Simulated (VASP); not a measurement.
# HfO2 with LDA: from relaxation to properties, part 2 of 8

What structure does HfO2 take at this level, and what are its properties? The start is a cell from a database of measured crystal structures.

VASP 6.6.1, plane waves and PAW; the level of theory is named at each step.

So far: The starting structure; Relaxing cell and atoms (LDA).

## Step 2: Relaxing cell and atoms (LDA) (continued)

Level of this step: LDA; plane waves and PAW (Hf_pv, O) (VASP).

Relaxation path (22 of 29):

```tsv
step	energy less that of the first step (eV)	largest force (eV/Å)	pressure (GPa)	volume (Å³)
1	0.0000	0.4152	-10.20	138.38
2	0.3248	0.6724	21.03	124.19
4	-0.1975	0.3618	0.35	132.65
5	-0.2107	0.3428	0.01	132.49
6	-0.2127	0.1948	0.09	132.53
8	-0.2192	0.0821	-0.08	132.60
9	-0.2211	0.0279	0.03	132.53
10	-0.2212	0.0320	0.08	132.50
12	-0.2216	0.0278	-0.17	132.61
13	-0.2218	0.0290	0.02	132.53
14	-0.2218	0.0301	0.14	132.47
16	-0.2222	0.0313	0.03	132.48
17	-0.2225	0.0236	-0.06	132.51
18	-0.2228	0.0237	-0.30	132.56
20	-0.2232	0.0248	0.07	132.36
21	-0.2233	0.0252	0.15	132.32
22	-0.2234	0.0239	0.16	132.30
24	-0.2239	0.0314	0.24	132.13
25	-0.2243	0.0289	-0.08	132.27
26	-0.2243	0.0279	-0.23	132.33
28	-0.2246	0.0247	-0.06	132.24
29	-0.2247	0.0077	0.04	132.18
```

```tsv
cell as run	before	after	change
a (Å)	5.118	5.034	-1.6 %
b (Å)	5.186	5.124	-1.2 %
c (Å)	5.284	5.198	-1.6 %
β (°)	99.35	99.57	+0.2 %
volume (Å³/atom)	11.53	11.01	-4.5 %
```

The atoms that moved most (Å, as changes of fractional coordinates times the final cell):

```tsv
atom	dx	dy	dz	length
O11	0.000	-0.046	0.044	0.063
O10	0.000	0.046	0.044	0.063
O12	0.000	-0.046	-0.044	0.063
O9	0.000	0.046	-0.044	0.063
Hf2	-0.012	0.015	0.000	0.019
Hf3	-0.012	-0.015	0.000	0.019
Hf1	0.012	0.015	0.000	0.019
Hf4	0.012	-0.015	0.000	0.019
```

Final coordinates:

```xyz
12
Lattice="5.0337 0.0000 -0.0098 0.0000 5.1235 0.0000 -0.8546 0.0000 5.1268" Properties=species:S:1:pos:R:3 pbc="T T T"
Hf    1.2210    0.2180    1.0639
Hf    3.3854    2.7798    1.4898
Hf    2.9581    4.9056    4.0532
Hf    0.7937    2.3438    3.6273
O     1.8354    3.8861    2.4646
O     2.7710    1.3243    0.0890
O     2.3437    1.2374    2.6524
O     1.4081    3.7992    5.0280
O     0.0776    1.7446    1.7326
O     4.5288    4.3064    0.8210
O     4.1016    3.3789    3.3844
O    -0.3497    0.8172    4.2961
```

Numbers from this step:

```yaml
electrons: 88
bands: 56
irreducible_k_points: 39
symmetry_operations: 4
free_energy_toten: -132.9809 eV
fermi_energy: 3.462 eV
pressure: 0.03633 GPa
metallic: no
valence_top_at_k: 0, 0, 0
conduction_bottom_at_k: 0.4, 0, 0
least_direct_gap_at_k: 0.4, 0, 0.2
scf_cycles_over_all_ionic_steps: 188
gap_on_the_k_mesh: 3.991 eV
least_direct_gap_on_the_k_mesh: 4.060 eV
```

It ends with a largest force of 0.008 eV/Å and a pressure of 0.04 GPa. The volume lies -4.5 % from that of the database's start, which holds the thermal and zero-point expansion of its experiment. LDA is known to overbind.

## Step 3: Second relaxation

A relaxation keeps the plane waves of the cell it began with, so it is repeated from the new cell, on a basis made for it.

INCAR reads:

```
SYSTEM = HfO2
PREC = Accurate
ENCUT = 520
EDIFF = 1E-06
NELM = 100
ISMEAR = 0
SIGMA = 0.05
LREAL = .FALSE.
ALGO = Normal
GGA = CA
NBANDS = 56
LASPH = .TRUE.
LORBIT = 11
LWAVE = .FALSE.
LCHARG = .FALSE.
KPAR = 8
IBRION = 2
NSW = 60
ISIF = 3
EDIFFG = -0.01
```

POSCAR reads:

```
HfO2
1.0
    5.0336813413      0.0000000000     -0.0097849108
    0.0000000000      5.1235478694      0.0000000000
   -0.8545688471      0.0000000000      5.1268384580
Hf O
4 8
Direct
    0.2778888584      0.0425467018      0.2080372774
    0.7221111416      0.5425467018      0.2919627226
    0.7221111416      0.9574532982      0.7919627226
    0.2778888584      0.4574532982      0.7080372774
    0.4463862549      0.7584811642      0.4815818632
    0.5536137451      0.2584811642      0.0184181368
    0.5536137451      0.2415188358      0.5184181368
    0.4463862549      0.7415188358      0.9815818632
    0.0728063666      0.3405070174      0.3380925450
    0.9271936334      0.8405070174      0.1619074550
    0.9271936334      0.6594929826      0.6619074550
    0.0728063666      0.1594929826      0.8380925450
```

KPOINTS reads:

```
Automatic mesh
0
Gamma
5 5 5
0 0 0
```

The projector-augmented-wave data sets are Hf_pv and O (LDA family, release 64).

Started as:

```
mpirun -np 8 vasp_std
```

Output:

```text
[banner, memory and clock lines left out]
running    8 mpi-ranks, on    1 nodes
 distrk:  each k-point on    1 cores,    8 groups
 distr:  one band on    1 cores,    1 groups

 POSCAR found type information on POSCAR HfO
 POSCAR found :  2 types and      12 ions
 [... a notice as in an earlier step ...]

 LDA part: xc-table for (Slater(with rela. corr.)+CA(PZ))
 , standard interpolation
 POSCAR, INCAR and KPOINTS ok, starting setup
 FFT: planning ... GRIDC
 FFT: planning ... GRID_SOFT
 FFT: planning ... GRID
 WAVECAR not read
 entering main loop
       N       E                     dE             d eps       ncg     rms          rms(c)
DAV:   1     0.551421456859E+03    0.55142E+03   -0.50463E+04  4376   0.158E+03
DAV:   2    -0.119716616893E+03   -0.67114E+03   -0.65038E+03  5464   0.407E+02
DAV:   3    -0.153438025013E+03   -0.33721E+02   -0.33581E+02  5112   0.829E+01
DAV:   4    -0.153877806644E+03   -0.43978E+00   -0.43901E+00  5448   0.103E+01
DAV:   5    -0.153884459305E+03   -0.66527E-02   -0.66509E-02  5208   0.118E+00    0.121E+02
DAV:   6    -0.133629253362E+03    0.20255E+02   -0.10553E+02  4808   0.414E+01    0.996E+01
DAV:   7    -0.133100267062E+03    0.52899E+00   -0.56305E+00  5344   0.116E+01    0.519E+01
DAV:   8    -0.133002481756E+03    0.97785E-01   -0.35395E-01  5088   0.315E+00    0.872E+00
DAV:   9    -0.132974231701E+03    0.28250E-01   -0.11707E-01  5008   0.180E+00    0.429E+00
DAV:  10    -0.132972091422E+03    0.21403E-02   -0.11510E-02  5440   0.518E-01    0.620E-01
DAV:  11    -0.132972103989E+03   -0.12567E-04   -0.14066E-03  5288   0.203E-01    0.327E-01
DAV:  12    -0.132972136708E+03   -0.32719E-04   -0.38131E-04  5120   0.956E-02    0.253E-01
DAV:  13    -0.132972110560E+03    0.26148E-04   -0.13701E-04  5000   0.512E-02    0.186E-02
DAV:  14    -0.132972110242E+03    0.31736E-06   -0.13457E-05  5480   0.181E-02    0.385E-02
DAV:  15    -0.132972110294E+03   -0.51845E-07   -0.14438E-06  3176   0.572E-03
   1 F= -.13297211E+03 E0= -.13297211E+03  d E =-.132972E+03
 curvature:   0.00 expect dE= 0.000E+00 dE for cont linesearch  0.000E+00
 trial: gam= 0.00000 g(F)=  0.309E-04 g(S)=  0.373E-04 ort = 0.000E+00 (trialstep = 0.100E+01)
 search vector abs. value=  0.682E-04
 reached required accuracy - stopping structural energy minimisation
```

The job ended after 29 s (8 MPI ranks of Intel Xeon 6975P-C (Granite Rapids), shared host; peak memory 2.8 GiB; 3.7 min of CPU time).

From OUTCAR (step 3):

```text
  LATTYP: Found a simple monoclinic cell.
 ALAT       =     5.0336908517
 B/A-ratio  =     1.0178511197
 C/A-ratio  =     1.0325569667
 COS(beta)  =    -0.1663340342

 Found     39 irreducible k-points:

   ENCUT  =  520.0 eV  38.22 Ry    6.18 a.u.   9.36  9.53  9.66*2*pi/ulx,y,z

   NELECT =      88.0000    total number of electrons

 E-fermi :   3.4679

 k-point     1 :       0.0000    0.0000    0.0000
  band No.  band energies     occupation
    ...
     40       2.1695      2.00000
     41       2.5644      2.00000
     42       2.7217      2.00000
     43       3.0423      2.00000
     44       3.2288      2.00000
     45       7.6215      0.00000
     46       8.3576      0.00000
     47       8.4518      0.00000
     48       8.7521      0.00000
     49       8.9721      0.00000
    ...

 k-point     2 :       0.2000    0.0000    0.0000
  band No.  band energies     occupation
    ...
     40       2.2548      2.00000
     41       2.4873      2.00000
     42       2.6739      2.00000
     43       2.6961      2.00000
     44       3.1946      2.00000
     45       7.7419      0.00000
     46       7.8531      0.00000
     47       8.4277      0.00000
     48       8.6788      0.00000
     49       9.2026      0.00000
    ...

  Total        0.0434646      0.0729258      0.0280032      0.0000000      0.0000000     -0.0254025
  in kB        0.5268421      0.8839473      0.3394321      0.0000000      0.0000000     -0.3079079
  external PRESSURE =       0.5834072 kB  Pullay stress =       0.0000000 kB

 POSITION                                       TOTAL-FORCE (eV/Angst)
 -----------------------------------------------------------------------------------
      1.22102      0.21799      1.06385        -0.004247      0.001001     -0.004604
      3.38538      2.77976      1.48978         0.004247      0.001001      0.004604
      2.95809      4.90556      4.05320         0.004247     -0.001001      0.004604
      0.79374      2.34378      3.62727        -0.004247     -0.001001     -0.004604
      1.83542      3.88611      2.46462        -0.005230     -0.003034      0.005075
      2.77098      1.32434      0.08901         0.005230     -0.003034     -0.005075
      2.34369      1.23743      2.65243         0.005230      0.003034     -0.005075
      1.40814      3.79921      5.02804        -0.005230      0.003034      0.005075
      0.07756      1.74460      1.73263        -0.002016     -0.002380     -0.006921
      4.52884      4.30638      0.82100         0.002016     -0.002380      0.006921
      4.10155      3.37894      3.38442         0.002016      0.002380      0.006921
     -0.34972      0.81717      4.29605        -0.002016      0.002380     -0.006921
 -----------------------------------------------------------------------------------
    total drift:                                0.000000     -0.000000     -0.000000

  FREE ENERGIE OF THE ION-ELECTRON SYSTEM (eV)
  ---------------------------------------------------
  free  energy   TOTEN  =      -132.9721102941 eV

  energy  without entropy=     -132.9721102941  energy(sigma->0) =     -132.97211029

 total charge
# of ion       s       p       d       tot
------------------------------------------
    1        0.332   6.702   1.585   8.618
    2        0.332   6.702   1.585   8.618
    3        0.332   6.702   1.585   8.618
    4        0.332   6.702   1.585   8.618
    5        1.548   3.548   0.000   5.096
    6        1.548   3.548   0.000   5.096
    7        1.548   3.548   0.000   5.096
    8        1.548   3.548   0.000   5.096
    9        1.554   3.550   0.000   5.104
   10        1.554   3.550   0.000   5.104
   11        1.554   3.550   0.000   5.104
   12        1.554   3.550   0.000   5.104
--------------------------------------------------
tot         13.733  55.197   6.341  75.270

[... 6 parts as in an earlier step ...]

[... 7 further parts left out ...]
```

CONTCAR:

```
HfO2
   1.00000000000000
     5.0336813413000003    0.0000000000000000   -0.0097849108000000
     0.0000000000000000    5.1235478694000003    0.0000000000000000
    -0.8545688471000000    0.0000000000000000    5.1268384579999999
  Hf              O
     4     8
Direct
     0.2778888583999972    0.0425467017999992    0.2080372774000026
     0.7221111416000028    0.5425467017999992    0.2919627225999974
     0.7221111416000028    0.9574532982000008    0.7919627225999974
     0.2778888583999972    0.4574532982000008    0.7080372774000026
     0.4463862548999984    0.7584811641999991    0.4815818631999988
     0.5536137451000016    0.2584811641999991    0.0184181368000012
     0.5536137451000016    0.2415188358000009    0.5184181368000012
     0.4463862548999984    0.7415188358000009    0.9815818631999988
     0.0728063665999983    0.3405070174000002    0.3380925450000021
     0.9271936334000017    0.8405070174000002    0.1619074549999979
     0.9271936334000017    0.6594929825999998    0.6619074549999979
     0.0728063665999983    0.1594929825999998    0.8380925450000021
```

Little changed from the start: no atom moved by 0.005 Å and no cell edge by 0.1 %.

This step gave:

| Item | Value |
| --- | --- |
| free energy (TOTEN) | -132.9721 eV |
| Fermi energy | 3.468 eV |
| pressure | 0.05834 GPa |
| SCF cycles over all ionic steps | 15 |
| least direct gap on the k-mesh | 4.06 eV |

It ends with a largest force of 0.008 eV/Å and a pressure of 0.06 GPa. The volume moved by under 0.01 %: the run met its threshold at the first step.

## Step 4: Density, ELF and potential (LDA)

A single point on the relaxed cell gives a clean self-consistent state, with density, ELF and potential written out.

Changes to INCAR since step 3:

```diff
@@ -14,7 +14,5 @@
 LWAVE = .FALSE.
-LCHARG = .FALSE.
-KPAR = 8
-IBRION = 2
-NSW = 60
-ISIF = 3
-EDIFFG = -0.01
+LCHARG = .TRUE.
+ISIF = 2
+LELF = .TRUE.
+LVHAR = .TRUE.
```

POSCAR is that of step 3.

KPOINTS is that of step 3.

Started as:

```
mpirun -np 8 vasp_std
```

Output:

```text
[banner, memory and clock lines left out]
running    8 mpi-ranks, on    1 nodes
 distrk:  each k-point on    8 cores,    1 groups
 distr:  one band on    1 cores,    8 groups

 POSCAR found type information on POSCAR HfO
 POSCAR found :  2 types and      12 ions
 [... a notice as in an earlier step ...]

 LDA part: xc-table for (Slater(with rela. corr.)+CA(PZ))
 , standard interpolation
 POSCAR, INCAR and KPOINTS ok, starting setup
 FFT: planning ... GRIDC
 FFT: planning ... GRID_SOFT
 FFT: planning ... GRID
 WAVECAR not read
 entering main loop
       N       E                     dE             d eps       ncg     rms          rms(c)
DAV:   1     0.551421456857E+03    0.55142E+03   -0.50463E+04  4376   0.158E+03
[... 6 cycles as in an earlier step ...]
DAV:   8    -0.133002481757E+03    0.97785E-01   -0.35395E-01  5088   0.315E+00    0.872E+00
DAV:   9    -0.132974231702E+03    0.28250E-01   -0.11707E-01  5008   0.180E+00    0.429E+00
[... 2 cycles as in an earlier step ...]
DAV:  12    -0.132972136709E+03   -0.32719E-04   -0.38131E-04  5120   0.956E-02    0.253E-01
[... 1 cycle as in an earlier step ...]
DAV:  14    -0.132972110243E+03    0.31751E-06   -0.13457E-05  5480   0.181E-02    0.385E-02
DAV:  15    -0.132972110295E+03   -0.51981E-07   -0.14438E-06  3176   0.572E-03
   1 F= -.13297211E+03 E0= -.13297211E+03  d E =-.261645E-13
```

The job ended after 23 s (8 MPI ranks; peak memory 1.3 GiB).

OUTCAR, selected parts (step 4):

```text
 Found     39 irreducible k-points:

   NELECT =      88.0000    total number of electrons

 E-fermi :   3.4679

  Total        0.0434646      0.0729257      0.0280032      0.0000000      0.0000000     -0.0254024
  in kB        0.5268423      0.8839464      0.3394322      0.0000000      0.0000000     -0.3079076
  external PRESSURE =       0.5834070 kB  Pullay stress =       0.0000000 kB

  FREE ENERGIE OF THE ION-ELECTRON SYSTEM (eV)
  ---------------------------------------------------
  free  energy   TOTEN  =      -132.9721102946 eV

  energy  without entropy=     -132.9721102946  energy(sigma->0) =     -132.97211029

[... 18 parts as in an earlier step ...]
```

This step gave:

* SCF cycles: 15

Valence electrons inside each PAW sphere by angular momentum. Sphere charges, by row:

```tsv
atom	s (e)	p (e)	d (e)	tot (e)
Hf1	0.332	6.702	1.585	8.618
Hf2	0.332	6.702	1.585	8.618
Hf3	0.332	6.702	1.585	8.618
Hf4	0.332	6.702	1.585	8.618
O5	1.548	3.548	0	5.096
O6	1.548	3.548	0	5.096
O7	1.548	3.548	0	5.096
O8	1.548	3.548	0	5.096
O9	1.554	3.55	0	5.104
O10	1.554	3.55	0	5.104
O11	1.554	3.55	0	5.104
O12	1.554	3.55	0	5.104
```

ELF in the ac plane at fractional y = 0.242, with atoms of O within 0.2 Å of it. It is the smooth field of the valence electrons, not physical close to the nuclei.

Ten even steps from '0' (0.04) to '9' (0.82), each cell a mean:
```
99951599995016
99961279851049
99940022200059
99620012321037
54200158984003
00000499897200
34411696698201
89841599995015
99951279851038
99831022200049
98521002321027
43111148984003
00000499997200
35411696697201
```
Columns run along a (5.0 Å), rows up along c (5.2 Å). Atoms in or near the plane, at fractional coordinates: O at (0.55, 0.02), O at (0.55, 0.52).

Valence density in the ac plane at fractional y = 0.242, with atoms of O within 0.2 Å of it. It is the smooth field of the valence electrons, not physical close to the nuclei.

Ten even steps from '_' (0.1 e/Å³) to '@' (6.7 e/Å³), each cell a mean:
```
......______::**++..________
--==::________....__________
--==::____________________..
......______________________
______________......________
____________..++**::________
____________--@@@@--________
__....______::**++..________
::--::________....__________
::--..______________________
....________________________
______________....__________
____________..++**::________
____________--@@@@--________
```
Columns run along a (5.0 Å), rows up along c (5.2 Å). Atoms in or near the plane, at fractional coordinates: O at (0.55, 0.02), O at (0.55, 0.52).

Electrostatic potential energy in the ac plane at fractional y = 0.242, with atoms of O within 0.2 Å of it. With pseudopotentials it is smooth inside the atoms' cores, unlike the true potential.

Values in eV, 14 rows by 14 columns, each cell a mean:
```
  0  -6  -2   1   2   1 -13 -42 -35  -6   3   4   5   5
-22 -35 -15  -1   0   0   0  -4  -1   2   2   3   4   2
-26 -33 -13  -4  -4  -3   0   2   2   2   2   3   4   0
 -4  -7  -4  -5  -6  -4  -1   2   2   2   2   3   4   3
  4   1  -2  -5  -6  -3  -1  -4  -6   0   3   4   5   5
  5   3   0  -2  -2  -1  -7 -38 -43 -16   2   5   5   5
  5   4   2   1   1   0 -24 -51 -51 -25   2   5   5   5
  2  -2   0   1   2   1 -14 -43 -35  -6   3   5   5   5
-12 -23  -9  -1  -1  -1  -1  -4  -1   2   3   4   5   3
-15 -22  -9  -5  -6  -4  -1   2   3   3   3   3   4   2
 -1  -4  -5  -8  -9  -6  -2   2   3   3   3   4   5   4
  4   1  -4  -8  -8  -5  -1  -3  -5   0   4   5   5   5
  5   2  -1  -4  -4  -2  -7 -37 -42 -15   3   5   5   5
  5   3   1   0   0   0 -23 -51 -51 -24   2   5   5   5
```
Columns run along a (5.0 Å; values clipped at the 3rd and 97th percentile), rows up along c (5.2 Å). Atoms in or near the plane, at fractional coordinates: O at (0.55, 0.02), O at (0.55, 0.52).

In this run the pressure is 0.06 GPa, small enough to go on.

(Continued in part 3 of 8.)

[Lines on the potential files, build, host, timing and source positions are cut from VASP's logs without a mark.]

[Logs are printed without paths, hosts, clocks, repeated set-up lines and the standing remarks that a program may print on its own settings, such as how far it seeks lower states.]

[Hosts, paths, dates, database ids (printed as entryN), source tags and the programs' standing remarks are cut or masked in the printed files.]

[A measured line is paired with the nearest computed mode of its activity, which favours agreement.]

[In band tables of VASP the shares of atoms and orbitals are scaled to a sum of 1 inside the atoms' spheres.]
